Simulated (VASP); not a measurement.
# Gap, carriers and strain in KBr, part 7 of 7

Wanted: where the band edges of KBr lie, how heavy the carriers are and how strain moves the gap. The start is a computed cell from the Materials Project.

VASP 6.6.1, plane waves and PAW; the level of theory is named at each step.

So far, least gap on mesh and path (eV): step 3 (bands on a dense mesh) 3.48; step 8 (bands on the mesh of the strain series) 3.48; step 10 (bands of the strained cell, strain hydrostatic -0.5 %) 3.53; step 12 (bands of the strained cell, strain hydrostatic 0.5 %) 3.44; step 16 (bands of the strained cell, strain along x 0.5 %) 3.46.

### Step 19. Bands with HSE06

This step: HSE06; plane waves and PAW (K_sv, Br) (VASP 6.6.1).

A quarter of screened exact exchange corrects much of the semilocal gap error; its cost forces a coarser mesh.

INCAR reads:

```
SYSTEM = KBr
PREC = Accurate
ENCUT = 400
EDIFF = 1E-06
NELM = 100
ISMEAR = 0
SIGMA = 0.02
LREAL = .FALSE.
ALGO = Normal
LHFCALC = .TRUE.
AEXX = 0.25
GGA = PE
HFSCREEN = 0.2
LASPH = .TRUE.
NBANDS = 14
PRECFOCK = Fast
LORBIT = 11
LWAVE = .FALSE.
LCHARG = .FALSE.
KPAR = 4
ISIF = 2
```

POSCAR reads:

```
KBr
1.0
    4.0434990000      0.0000000000      0.0000000000
    0.0000000000      4.0434990000      0.0000000000
    0.0000000000      0.0000000000      4.0434990000
K Br
1 1
Direct
    0.0000000000      0.0000000000      0.0000000000
    0.5000000000      0.5000000000      0.5000000000
```

KPOINTS reads:

```
Automatic mesh
0
Gamma
4 4 4
0 0 0
```

KPOINTS_OPT reads:

```
Line mode
8
Line-mode
Reciprocal
  0.00000000   0.00000000   0.00000000 GAMMA
  0.00000000   0.50000000   0.00000000 X

  0.00000000   0.50000000   0.00000000 X
  0.50000000   0.50000000   0.00000000 M

  0.50000000   0.50000000   0.00000000 M
  0.00000000   0.00000000   0.00000000 GAMMA

  0.00000000   0.00000000   0.00000000 GAMMA
  0.50000000   0.50000000   0.50000000 R

  0.50000000   0.50000000   0.50000000 R
  0.00000000   0.50000000   0.00000000 X

  0.50000000   0.50000000   0.00000000 M
  0.50000000   0.50000000   0.50000000 R
```

The projector-augmented-wave data sets are K_sv and Br (LDA family, release 64).

The run starts from files that an earlier step left in the folder.

Command:

```bash
$ mpirun -np 4 vasp_std
```

The log of the run:

```text
[banner, memory and clock lines left out]
running    4 mpi-ranks, on    1 nodes
 distrk:  each k-point on    1 cores,    4 groups
 distr:  one band on    1 cores,    1 groups

 POSCAR found type information on POSCAR K Br
 POSCAR found :  2 types and       2 ions
 [... a notice as in an earlier step ...]

 LDA part: xc-table for (Slater+PW92), standard interpolation
 found WAVECAR, reading the header
 POSCAR, INCAR and KPOINTS ok, starting setup
 FFT: planning ... GRIDC
 FFT: planning ... GRID_SOFT
 FFT: planning ... GRID
 reading WAVECAR
 the WAVECAR file was read successfully
 initial charge from wavefunction
 entering main loop
       N       E                     dE             d eps       ncg     rms          rms(c)
DAV:   1    -0.704657263266E+01   -0.70466E+01   -0.10945E-01   312   0.400E+00    0.105E+00
DAV:   2    -0.704791308697E+01   -0.13405E-02   -0.59506E-03   334   0.569E-01    0.643E-01
DAV:   3    -0.704752997146E+01    0.38312E-03   -0.41366E-04   334   0.198E-01    0.362E-01
DAV:   4    -0.704743900604E+01    0.90965E-04   -0.12630E-04   336   0.980E-02    0.207E-01
DAV:   5    -0.704741351796E+01    0.25488E-04   -0.23138E-05   374   0.420E-02    0.120E-01
DAV:   6    -0.704740350206E+01    0.10016E-04   -0.51413E-06   350   0.198E-02    0.695E-02
DAV:   7    -0.704739996786E+01    0.35342E-05   -0.19579E-06   320   0.124E-02    0.404E-02
DAV:   8    -0.704739887640E+01    0.10915E-05   -0.80328E-07   248   0.836E-03    0.237E-02
DAV:   9    -0.704739854107E+01    0.33533E-06   -0.41851E-07   248   0.607E-03
   1 F= -.70473985E+01 E0= -.70473985E+01  d E =-.226721E-51
 Start KPOINTS_OPT (optional k-point list driver)
k-point batch [1-10\48]
       N       E                     dE             ncg
DAV:   1    -0.806617065968E+03   -0.27754E+04      280
DAV:   2    -0.186504353841E+04   -0.10584E+04      328
DAV:   3    -0.194817874573E+04   -0.83135E+02      364
DAV:   4    -0.195147915355E+04   -0.33004E+01      466
DAV:   5    -0.195154562149E+04   -0.66468E-01      398
DAV:   6    -0.195154709241E+04   -0.14709E-02      416
DAV:   7    -0.195154712558E+04   -0.33167E-04      348
DAV:   8    -0.195154712588E+04   -0.30121E-06      242
[...]
k-point batch [41-48\48]
       N       E                     dE             ncg
DAV:   1    -0.102971765083E+03   -0.48675E+04      224
DAV:   2    -0.814736159826E+03   -0.71176E+03      296
DAV:   3    -0.867775608894E+03   -0.53039E+02      296
DAV:   4    -0.869482513159E+03   -0.17069E+01      412
DAV:   5    -0.869511456886E+03   -0.28944E-01      296
DAV:   6    -0.869512048019E+03   -0.59113E-03      358
DAV:   7    -0.869512064952E+03   -0.16932E-04      256
DAV:   8    -0.869512065179E+03   -0.22756E-06      202
```

The job ended after 2.4 min (4 MPI ranks of Intel Xeon 6975P-C (Granite Rapids), shared host; peak memory 1.1 GiB).

Parts of OUTCAR (step 19):

```text
   k-points           NKPTS =     10   k-points in BZ     NKDIM =     64   number of bands    NBANDS=     14

   NELECT =      16.0000    total number of electrons

  exchange ACFDT corr.  =         0.00000000  see jH, gK, PRB 81, 115126

 E-fermi :  -1.2827

 k-point     1 :       0.0000    0.0000    0.0000
  band No.  band energies     occupation
    ...
      4     -14.4905      2.00000
      5     -14.4905      2.00000
      6      -1.7739      2.00000
      7      -1.7739      2.00000
      8      -1.7739      2.00000
      9       3.5495      0.00000
     10       5.6440      0.00000
     11       5.6440      0.00000
     12       9.8553      0.00000
     13       9.8553      0.00000
    ...

  Total       -0.1464504     -0.1464504     -0.1464504      0.0000000      0.0000000      0.0000000
  in kB       -3.5491900     -3.5491900     -3.5491900      0.0000000      0.0000000      0.0000000
  external PRESSURE =      -3.5491900 kB  Pullay stress =       0.0000000 kB

 POSITION                                       TOTAL-FORCE (eV/Angst)
 -----------------------------------------------------------------------------------
      0.00000      0.00000      0.00000         0.000000      0.000000      0.000000
      2.02175      2.02175      2.02175         0.000000      0.000000      0.000000
 -----------------------------------------------------------------------------------
    total drift:                                0.000000      0.000000      0.000000

  FREE ENERGIE OF THE ION-ELECTRON SYSTEM (eV)
  ---------------------------------------------------
  free  energy   TOTEN  =        -7.0473985411 eV

  energy  without entropy=       -7.0473985411  energy(sigma->0) =       -7.04739854

[... 7 parts as in an earlier step ...]

[... 9 further parts left out ...]
```

The k-mesh is coarse for exact exchange; levels may shift by about 0.1 eV on a finer one.

This step gave:

```
SCF cycles                        : 9
free energy (TOTEN)               : -7.047 eV
Fermi energy                      : -1.283 eV
pressure                          : -0.3549 GPa
least gap on mesh and path        : 5.043 eV
least direct gap on mesh and path : 5.323 eV
```

Electronic bands along the path, in eV, zero at the valence-band top; v1 is the highest filled band, c1 the lowest empty one:

```
          point     v3     v2     v1    c1    c2    c3     c4
              Γ  -0.28  -0.28  -0.28  5.04  7.14  7.14  11.35
0.43 of the way  -1.09  -0.26  -0.26  5.99  7.51  8.04  11.21
              X  -2.05  -0.24  -0.24  7.71  8.63  9.03  10.16
0.43 of the way  -1.84  -0.79  -0.15  7.71  7.98  9.49  10.41
              M  -1.49  -1.49   0.00  6.44  7.85  9.54   9.54
0.43 of the way  -1.35  -1.09  -0.16  7.22  7.89  9.49  10.11
              Γ  -0.28  -0.28  -0.28  5.04  7.14  7.14  11.35
0.43 of the way  -1.02  -0.82  -0.82  7.42  8.60  8.60  10.09
              R  -1.51  -1.51  -1.51  8.61  8.61  8.61  11.04
0.57 of the way  -1.71  -0.79  -0.69  7.97  8.48  8.78   9.96
              X  -2.05  -0.24  -0.24  7.71  8.63  9.03  10.16
      jump to M  -1.49  -1.49   0.00  6.44  7.85  9.54   9.54
0.57 of the way  -1.50  -1.50  -1.00  7.55  8.91  8.91   9.83
              R  -1.51  -1.51  -1.51  8.61  8.61  8.61  11.04
```

Of the projections kept (K, Br), the largest for each band there; the rest of the weight can lie on other orbitals:

```
point       v3       v2       v1       c1      c2       c3       c4
    Γ  Br 0.99  Br 0.99  Br 0.99  Br 0.55  K 0.82   K 0.82   K 0.93
    X  Br 0.97  Br 0.99  Br 0.99  Br 0.53  K 1.00  Br 0.57  Br 1.00
    M  Br 0.96  Br 0.96  Br 1.00   K 0.78  K 0.70   K 0.86   K 0.86
    Γ  Br 0.99  Br 0.99  Br 0.99  Br 0.55  K 0.82   K 0.82   K 0.93
    R  Br 0.98  Br 0.98  Br 0.98   K 0.61  K 0.61   K 0.61   K 0.74
    X  Br 0.97  Br 0.99  Br 0.99  Br 0.53  K 1.00  Br 0.57  Br 1.00
```

The electronic bands as a text plot (rows in eV, shown from -2.1 to 9.1 only):

```
    8.9 |     ++++                       +++    +++ ++ +++  +++
    8.4 |    + ++++          ++        ++   ++++++++++++++ +   ++
    8.0 |   +++  +++++++++++++++     ++  +++     +++++ ++ +   +
    7.5 |  ++  ++  +           +++ ++  ++                +   +
    7.0 |++   +     ++    +++   +++                         +
    6.6 |    +        ++++   ++      ++                   ++
    6.1 |   +                  +
    5.6 |  +                       ++
    5.2 |++                     +++
    4.7 |
    4.2 |
    3.8 |
    3.3 |
    2.8 |
    2.4 |
    1.9 |
    1.4 |
    1.0 |
    0.5 |
    0.0 |          **********                             *
   -0.4 |**********          **********               **** *
   -0.9 |  **      **       ****     ******        ***      **
   -1.4 |    *       ********            ***********      *******
   -1.8 |     ********                              ******
         Γ      X      M          Γ            R        X|M     R
```

At this level the gap is 5.04 eV.

### Step 20. Results

```
gap, LDA                                                               : 3.48 eV
gap with spin-orbit coupling                                           : 3.46 eV
gap, HSE06 without spin-orbit coupling                                 : 5.04 eV
electron masses, over edge bands and x, y, z, with spin-orbit coupling : 0.32 to 0.32 electron masses
hole masses, over edge bands and x, y, z, with spin-orbit coupling     : 0.48 to 3.5 electron masses
mean electronic dielectric constant                                    : 2.90
```

**Reading.** In this Pm-3m structure, which need not be the stable phase, the LDA gap is 3.48 eV and indirect; the smallest direct gap is 3.75 eV. Spin-orbit coupling changes the gap by -0.02 eV. HSE06, on a coarser mesh, gives 5.04 eV, 1.56 eV more. The two step lengths give masses within 33 % of each other, so some bands are far from parabolic or cross near the edge, and a single mass describes them poorly. Stretching all axes by 0.5 % moves the gap by -42 meV. Where a small direct gap sets a mass, a semilocal functional that makes the gap too small makes the mass too light; phonons, excitons and temperature are left out.

[Lines on the potential files, build, host, timing and source positions are cut from VASP's logs without a mark.]

[Logs are printed without paths, hosts, clocks, repeated set-up lines and the standing remarks that a program may print on its own settings, such as how far it seeks lower states.]

[Hosts, paths, dates, database ids (printed as entryN), source tags and the programs' standing remarks are cut or masked in the printed files.]

[In band tables of VASP the shares of atoms and orbitals are scaled to a sum of 1 inside the atoms' spheres.]
